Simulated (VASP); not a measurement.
# Ru4CO in VASP: further runs

Runs on Ru4CO. Level: PBEsol. Tasks: relaxation of the atoms.

Program: VASP 6.6.1. These are calculated values, not measurements. Logs are shortened: lines on timing, memory, paths and dates and some standing lists are left out, and cuts for length are marked.

## Step 1: The cell of the first run

The cell holds a slab with vacuum, 6 atoms: a = 2.690 Å, b = 2.690 Å, c = 26.528 Å, α = 90.00°, β = 90.00°, γ = 120.00°.

## Step 2: Relaxation of the atoms, PBEsol

Input file INCAR:

```
PREC     = Accurate       # precision mode
ENCUT    = 520            # plane-wave cutoff, eV
EDIFF    = 1E-6           # SCF threshold, eV
ISMEAR   = 0              # smearing method
SIGMA    = 0.1            # smearing width, eV
LREAL    = F              # projectors in reciprocal space
LASPH    = T              # aspherical terms in the spheres
NELM     = 80             # most SCF steps
ALGO     = Normal         # electronic algorithm
ISIF     = 2              # what is computed and relaxed
LWAVE    = F              # write WAVECAR
LCHARG   = F              # write CHGCAR
LDIPOL   = T            
IDIPOL   = 3            
DIPOL    = 0.5 0.5 0.515
GGA      = PS             # functional
IBRION   = 2              # ionic algorithm
NSW      = 90             # ionic steps
EDIFFG   = -0.03          # ionic threshold
```

Input file KPOINTS:

```
regular mesh
0
Gamma
  12 12 1
```

Input file POSCAR:

```
Ru4CO
1.0
    2.6895239996      0.0000000000      0.0000000000
   -1.3447619998      2.3291961078      0.0000000000
    0.0000000000      0.0000000000     26.5278814278
Ru C O
4 1 1
Selective dynamics
Direct
    0.6666666667      0.3333333333      0.3204175962  F F F
    0.3333333333      0.6666666667      0.4005582015  F F F
    0.6666666667      0.3333333333      0.4803701700  T T T
    0.3333333333      0.6666666667      0.5578331782  T T T
    0.3333333333      0.6666666667      0.6437804864  T T T
    0.3333333333      0.6666666667      0.6871311023  T T T
```

Potentials or basis: VASP PAW PBE potentials, release 64 (Ru_pv, C, O).

On the command line:

```console
$ cat potpaw_PBE.64/Ru_pv/POTCAR potpaw_PBE.64/C/POTCAR potpaw_PBE.64/O/POTCAR > POTCAR
$ mpirun -np 1 vasp_std > vasp.out
```

OUTCAR:

```text
PREC = Accurate
   ENCUT = 520
   EDIFF = 1E-6
   ISMEAR = 0
   LREAL = F
   LASPH = T
   NELM = 80
   ISIF = 2
   GGA = PS
   IBRION = 2
   NSW = 90
   EDIFFG = -0.03

 ion  position               nearest neighbor table
   1  0.667  0.333  0.320-   2 2.63   2 2.63   2 2.63
   2  0.333  0.667  0.401-   3 2.63   3 2.63   3 2.63   1 2.63   1 2.63   1 2.63
   3  0.667  0.333  0.480-   4 2.58   4 2.58   4 2.58   2 2.63   2 2.63   2 2.63
   4  0.333  0.667  0.558-   5 2.28   3 2.58   3 2.58   3 2.58
   5  0.333  0.667  0.644-   6 1.15   4 2.28
   6  0.333  0.667  0.687-   5 1.15

  LATTYP: Found a hexagonal cell.
 ALAT       =     2.6895239996
 C/A-ratio  =     9.8634113069

  Lattice vectors:

 A1 = (   2.6895239996,   0.0000000000,   0.0000000000)
 A2 = (  -1.3447619998,   2.3291961078,   0.0000000000)
 A3 = (   0.0000000000,   0.0000000000,  26.5278814278)

Analysis of symmetry for initial positions (statically):
=====================================================================
 Subroutine PRICEL returns:
 Original cell was already a primitive cell.

 Routine SETGRP: Setting up the symmetry group for a
 hexagonal supercell.

 Subroutine GETGRP returns: Found  6 space group operations
 (whereof  6 operations were pure point group operations)
 out of a pool of 24 trial point group operations.

The static configuration has the point symmetry C_3v.

Analysis of symmetry for dynamics (positions and initial velocities):
=====================================================================
 Subroutine PRICEL returns:
 Original cell was already a primitive cell.

 Routine SETGRP: Setting up the symmetry group for a
 hexagonal supercell.

 Subroutine GETGRP returns: Found  6 space group operations
 (whereof  6 operations were pure point group operations)
 out of a pool of 24 trial point group operations.

The dynamic configuration has the point symmetry C_3v.

Analysis of constrained symmetry for selective dynamics:
=====================================================================
 Subroutine PRICEL returns:
 Original cell was already a primitive cell.

 Routine SETGRP: Setting up the symmetry group for a
 hexagonal supercell.

 Subroutine GETGRP returns: Found  6 space group operations
 (whereof  6 operations were pure point group operations)
 out of a pool of 24 trial point group operations.

The constrained configuration has the point symmetry C_3v.

 Subroutine INISYM returns: Found  6 space group operations
 (whereof  6 operations are pure point group operations),
 and found     1 'primitive' translations

----------------------------------------------------------------------------------------

                                     Primitive cell

  volume of cell :     166.1820

  direct lattice vectors                    reciprocal lattice vectors
     2.689524000  0.000000000  0.000000000     0.371813005  0.214666338  0.000000000
    -1.344762000  2.329196108  0.000000000     0.000000000  0.429332677  0.000000000
     0.000000000  0.000000000 26.527881428     0.000000000  0.000000000  0.037696188

  length of vectors
     2.689524000  2.689524000 26.527881428     0.429332677  0.429332677  0.037696188

  position of ions in fractional coordinates (direct lattice)
     0.666666667  0.333333333  0.320417596
     0.333333333  0.666666667  0.400558201
     0.666666667  0.333333333  0.480370170
     0.333333333  0.666666667  0.557833178
     0.333333333  0.666666667  0.643780486
     0.333333333  0.666666667  0.687131102

  ion indices of the primitive-cell ions
   primitive index   ion index
                 1           1
                 2           2
                 3           3
                 4           4
                 5           5
                 6           6

----------------------------------------------------------------------------------------

 KPOINTS: regular mesh

Automatic generation of k-mesh.
 Grid dimensions read from file:
 generate k-points for:   12   12    1

 Generating k-lattice:

  Cartesian coordinates                     Fractional coordinates (reciprocal lattice)
     0.030984417  0.017888862  0.000000000     0.083333333  0.000000000  0.000000000
     0.000000000  0.035777723  0.000000000     0.000000000  0.083333333  0.000000000
     0.000000000  0.000000000  0.037696188     0.000000000  0.000000000  1.000000000

  Length of vectors
     0.035777723  0.035777723  0.037696188

  Shift w.r.t. Gamma in fractional coordinates (k-lattice)
     0.000000000  0.000000000  0.000000000

 Subroutine IBZKPT returns following result:
 ===========================================

 Found     19 irreducible k-points:

 Following reciprocal coordinates:
            Coordinates               Weight
  0.000000  0.000000  0.000000      1.000000
  0.083333  0.000000  0.000000      6.000000
  0.166667  0.000000  0.000000      6.000000
  0.250000 -0.000000  0.000000      6.000000
  0.333333  0.000000  0.000000      6.000000
  0.416667  0.000000  0.000000      6.000000
[... 11 lines left out ...]
  0.333333  0.250000  0.000000     12.000000
  0.333333  0.333333  0.000000      2.000000
   k-points           NKPTS =     19   k-points in BZ     NKDIM =     19   number of bands    NBANDS=     39
   number of dos      NEDOS =    301   number of ions     NIONS =      6
   total plane-waves  NPLWV =  80000
   dimension x,y,z NGX =    20 NGY =   20 NGZ =  200
   dimension x,y,z NGXF=    40 NGYF=   40 NGZF=  400
   ions per type =               4   1   1
   NGX,Y,Z   is equivalent  to a cutoff of  12.36, 12.36, 12.53 a.u.
   NGXF,Y,Z  is equivalent  to a cutoff of  24.72, 24.72, 25.07 a.u.
 SYSTEM =  unknown system
   PREC   = accura    normal or accurate (medium, high low for compatibility)
   ISTART =      0    job   : 0-new  1-cont  2-samecut
   ICHARG =      2    charge: 1-file 2-atom 10-const
   ISPIN  =      1    spin polarized calculation?
   LNONCOLLINEAR =      F non collinear calculations
   LSORBIT =      F    spin-orbit coupling
   LASPH  =      T    aspherical Exc in radial PAW
   ENCUT  =  520.0 eV  38.22 Ry    6.18 a.u.   5.00  5.00 49.32*2*pi/ulx,y,z
   NELM   =     80;   NELMIN=  2; NELMDL= -5     # of ELM steps
   EDIFF  = 0.1E-05   stopping-criterion for ELM
   LREAL  =      F    real-space projection
   EDIFFG = -.3E-01   stopping-criterion for IOM
   NSW    =     90    number of steps for IOM
   IBRION =      2    ionic relax: 0-MD 1-quasi-New 2-CG
   NFREE  =      1    steps in history (QN), initial steepest desc. (CG)
   ISIF   =      2    stress and relaxation
   ISYM   =      2    0-nonsym 1-usesym 2-fastsym
   POTIM  = 0.5000    time-step for ionic-motion
   TEBEG  =    0.0;   TEEND  =   0.0 temperature during run
   PSTRESS=    0.0 pullay stress
   NELECT =      66.0000    total number of electrons
   NUPDOWN=      -1.0000    fix difference up-down
   EMIN   =  10.00;   EMAX   =-10.00  energy-range for DOS
   EFERMI =   0.00;   METHOD = LEGACY
   ISMEAR =     0;   SIGMA  =   0.10  broadening in eV -4-tet -1-fermi 0-gaus
   EFERMI_NEDOS =   21; number of points for ismear=-14 and -15
   IALGO  =     38    algorithm
   IMIX   =      4    mixing-type and parameters
     AMIX     =   0.40;   BMIX     =  1.00
     AMIX_MAG =   1.60;   BMIX_MAG =  1.00
  volume/ion in A,a.u.               =      27.70       186.91
  Fermi-wavevector in a.u.,A,eV,Ry     =   1.203358  2.274017 19.702190  1.448070
  Thomas-Fermi vector in A             =   2.339113
   LORBIT       =      0    0 simple, 1 ext, 2 COOP (PROOUT), +10 PAW based schemes
   GGA     = PS    functional components
   LHFCALC =     F    Hartree Fock is set to
   AEXX    =    0.0000 exact exchange contribution
   IVDW    =     0    specifies the selected vdW correction
   LEPSILON=     F    determine dielectric tensor
   LRPA    =     F    only Hartree local field effects (RPA)
 conjugate gradient relaxation of ions
 non-spin polarized calculation
 Gauss-broadening in eV      SIGMA  =   0.10
  energy-cutoff  :      520.00
  volume of cell :      166.18
 maximum number of plane-waves:      4529
 NGX is ok and might be reduce to    20
   NGX =  9   NGY =  9   NGZ = 99

--------------------------------------- Ionic step        1  -------------------------------------------

 number of electron      65.9999997 magnetization

 Free energy of the ion-electron system (eV)
  ---------------------------------------------------
  ext. energy  EPLUGINS =         0.00000000
  ---------------------------------------------------
  free energy    TOTEN  =       -54.29843743 eV

  energy without entropy =      -54.27596465  energy(sigma->0) =      -54.28720104

------------------------ aborting loop because EDIFF is reached ----------------------------------------

 vacuum level on the upper side and lower side of the slab       (xc-potential included)        -0.053        -0.405

  FORCE on cell =-STRESS in cart. coord.  units (eV):
  Direction    XX          YY          ZZ          XY          YZ          ZX
  --------------------------------------------------------------------------------------
  -------------------------------------------------------------------------------------
  Total        0.5607755      0.5607755     -6.9139360      0.0000000      0.0000000     -0.0000000
  in kB        5.4064923      5.4064923    -66.6579399      0.0000000      0.0000000     -0.0000000
  external PRESSURE =     -18.6149851 kB  Pullay stress =       0.0000000 kB
[... 61 lines left out ...]
  FREE ENERGIE OF THE ION-ELECTRON SYSTEM (eV)
  ---------------------------------------------------
  free  energy   TOTEN  =       -54.1171590756 eV

  energy  without entropy=      -54.1018525730  energy(sigma->0) =      -54.10950582

 dipolmoment           0.000000      0.000000     -0.061329 electrons x Angstroem

--------------------------------------- Ionic step        3  -------------------------------------------

 number of electron      65.9999998 magnetization

------------------------ aborting loop because EDIFF is reached ----------------------------------------
[... 29 lines left out ...]
  FREE ENERGIE OF THE ION-ELECTRON SYSTEM (eV)
  ---------------------------------------------------
  free  energy   TOTEN  =       -54.4080994465 eV

  energy  without entropy=      -54.3877891173  energy(sigma->0) =      -54.39794428

[... ionic steps 4 to 20 ...]

--------------------------------------- Ionic step       21  -------------------------------------------

 number of electron      65.9999999 magnetization

------------------------ aborting loop because EDIFF is reached ----------------------------------------
[... 75 lines left out ...]
--------------------------------------- Ionic step       23  -------------------------------------------

 number of electron      65.9999999 magnetization

 dipolmoment           0.000000      0.000000      0.050333 electrons x Angstroem

 Free energy of the ion-electron system (eV)
  ---------------------------------------------------
  ext. energy  EPLUGINS =         0.00000000
  ---------------------------------------------------
  free energy    TOTEN  =       -55.04919108 eV

  energy without entropy =      -55.03627076  energy(sigma->0) =      -55.04273092

 E-fermi :   1.1840     XC(G=0):  -6.3814

 val. band max:        1.1697990308   @ k =   0.0000   0.0000   0.0000
 cond. band min:       1.1881576372   @ k =   0.1667   0.0833   0.0000
 fundamental gap:      0.0183586064
 Fermi energy:         1.1840403299

 k-point     1 :       0.0000    0.0000    0.0000
  band No.  band energies     occupation
      1     -42.4692      2.00000
      2     -42.0719      2.00000
      3     -41.5963      2.00000
      4     -41.5892      2.00000
      5     -41.5892      2.00000
      6     -41.4432      2.00000
[... 787 lines left out ...]
     38       3.7714      0.00000
     39       3.8629      0.00000

------------------------ aborting loop because EDIFF is reached ----------------------------------------

 vacuum level on the upper side and lower side of the slab       (xc-potential included)         0.653        -0.763

  FORCE on cell =-STRESS in cart. coord.  units (eV):
  Direction    XX          YY          ZZ          XY          YZ          ZX
  --------------------------------------------------------------------------------------
  -------------------------------------------------------------------------------------
  Total        0.8453057      0.8453057     -1.4768919      0.0000000      0.0000000     -0.0000000
  in kB        8.1496761      8.1496761    -14.2388603      0.0000000      0.0000000     -0.0000000
  external PRESSURE =       0.6868306 kB  Pullay stress =       0.0000000 kB
[... 21 lines left out ...]
  FREE ENERGIE OF THE ION-ELECTRON SYSTEM (eV)
  ---------------------------------------------------
  free  energy   TOTEN  =       -55.0491910835 eV

  energy  without entropy=      -55.0362707570  energy(sigma->0) =      -55.04273092

 reached required accuracy - stopping structural energy minimisation

 vacuum level on the upper side and lower side of the slab         7.709         6.263
```

Run time: 22 min. Hardware: 1 thread of Intel Xeon 6975P-C (Granite Rapids), shared host; peak memory 0.34 GiB.

What came out:

- Free energy: -55.0492 eV
- Energy gained by relaxing: 125.1 meV/atom
- Ionic steps: 23
- Band gap on the k mesh: zero (bands 33 and 34 overlap by 2.31 eV)

The path:
| step | energy change (eV) | largest force on free atoms (eV/Å) | pressure (GPa) |
| --- | --- | --- | --- |
| 1 | 0.0000 | 2.6827 | -1.86 |
| 2 | 0.1813 | 9.3858 | -6.47 |
| 3 | -0.1097 | 4.4387 | -4.10 |
| 4 | -0.2832 | 4.2175 | -4.37 |
| 5 | -0.5738 | 3.3878 | -3.66 |
| 6 | -0.5734 | 4.4109 | -1.49 |
| 7 | -0.6289 | 0.7314 | -2.65 |
| 8 | -0.6387 | 0.6223 | -2.63 |
| 9 | -0.6622 | 0.4619 | -2.54 |
| 10 | -0.6799 | 0.3892 | -2.22 |
| 11 | -0.6865 | 0.3873 | -2.12 |
| 12 | -0.7044 | 0.3796 | -1.81 |
| 13 | -0.7304 | 0.4771 | -1.18 |
| 14 | -0.7390 | 1.3449 | 0.24 |
| 15 | -0.7430 | 1.0156 | -0.31 |
| 16 | -0.7466 | 0.4859 | -0.09 |
| 17 | -0.7475 | 0.2566 | 0.11 |
| 18 | -0.7481 | 0.2349 | 0.11 |
| 19 | -0.7493 | 0.1829 | 0.09 |
| 20 | -0.7505 | 0.0879 | 0.07 |
| 21 | -0.7506 | 0.0651 | 0.06 |
| 22 | -0.7507 | 0.0479 | 0.07 |
| 23 | -0.7508 | 0.0246 | 0.07 |

Final structure:
```
CELL_PARAMETERS angstrom
2.68952 0.00000 0.00000
-1.34476 2.32920 0.00000
0.00000 0.00000 26.52788
ATOMIC_POSITIONS crystal
Ru 0.66667 0.33333 0.32042
Ru 0.33333 0.66667 0.40056
Ru 0.66667 0.33333 0.47943
Ru 0.33333 0.66667 0.55995
C 0.33333 0.66667 0.63074
O 0.33333 0.66667 0.67438
```

Caveat: the PAW data sets were made with another functional, which shifts forces and pressure a little.

## Step 3: Relaxation of the atoms, PBEsol

Input file INCAR:

```
PREC = Accurate
ENCUT = 520
EDIFF = 1E-6
ISMEAR = 0
SIGMA = 0.1
LREAL = False
LASPH = True
NELM = 60
ALGO = Normal
ISIF = 2
LWAVE = False
LCHARG = False
LDIPOL = True
IDIPOL = 3
DIPOL = 0.5 0.5 0.507
GGA = PS
IBRION = 2
NSW = 90
EDIFFG = -0.03
```

Input file KPOINTS:

```
Automatic mesh
0
Gamma
  12 12 1
```

POSCAR: that of step 2 with these lines changed.

```diff
@@ -13,3 +13,3 @@
     0.3333333333      0.6666666667      0.5578331782  T T T
-    0.3333333333      0.6666666667      0.6437804864  T T T
-    0.3333333333      0.6666666667      0.6871311023  T T T
+    0.0000000000      0.0000000000      0.6204088499  T T T
+    0.0000000000      0.0000000000      0.6637594659  T T T
```

Potentials or basis: VASP PAW PBE potentials, release 64 (Ru_pv, C, O).

On the command line:

```console
$ cat potpaw_PBE.64/Ru_pv/POTCAR potpaw_PBE.64/C/POTCAR potpaw_PBE.64/O/POTCAR > POTCAR
$ mpirun -np 1 vasp_std > vasp.out
```

It took 12 min on 1 thread of Intel Xeon 6975P-C (Granite Rapids), shared host; peak memory 0.34 GiB.

It converged, with:

| Quantity | Value |
| --- | --- |
| Free energy | -55.1633 eV |
| Energy gained by relaxing | 43.0 meV/atom |
| Ionic steps | 12 |
| Band gap on the k mesh | zero (bands 33 and 34 overlap by 2.25 eV) |

The path:
```csv
step,energy change (eV),largest force on free atoms (eV/Å),pressure (GPa)
1,0.0000,3.6056,-0.09
2,1.2813,8.6201,-4.41
3,0.0127,5.3832,-3.08
4,-0.0877,2.6185,-1.95
5,-0.0904,2.1840,-1.70
6,-0.2474,0.4451,-0.62
7,-0.2555,0.2325,-0.97
8,-0.2555,0.2524,-0.95
9,-0.2552,0.6988,-0.67
10,-0.2564,0.2964,-0.82
11,-0.2573,0.1812,-0.85
12,-0.2578,0.0187,-0.90
```

Final structure:
```
CELL_PARAMETERS angstrom
2.68952 0.00000 0.00000
-1.34476 2.32920 0.00000
0.00000 0.00000 26.52788
ATOMIC_POSITIONS crystal
Ru 0.66667 0.33333 0.32042
Ru 0.33333 0.66667 0.40056
Ru 0.66667 0.33333 0.47886
Ru 0.33333 0.66667 0.56253
C 0.00000 0.00000 0.61831
O 0.00000 0.00000 0.66274
```

Levels at points of the mesh, in eV from the Fermi level:
```csv
k point,band 28,band 29,band 30,band 31,band 32,band 33,band 34,band 35,band 36,band 37
"(0.00, 0.00, 0.00)",-2.19,-2.19,-1.92,-1.92,-1.18,-0.85,-0.85,0.02,0.02,0.76
"(0.50, 0.00, 0.00)",-1.43,-0.82,-0.24,-0.01,1.30,1.32,1.53,1.62,1.88,2.13
```

Caveat: the PAW data sets were made with another functional, which shifts forces and pressure a little.

The gap in the log of VASP goes by the Fermi energy; the results here count the filled bands.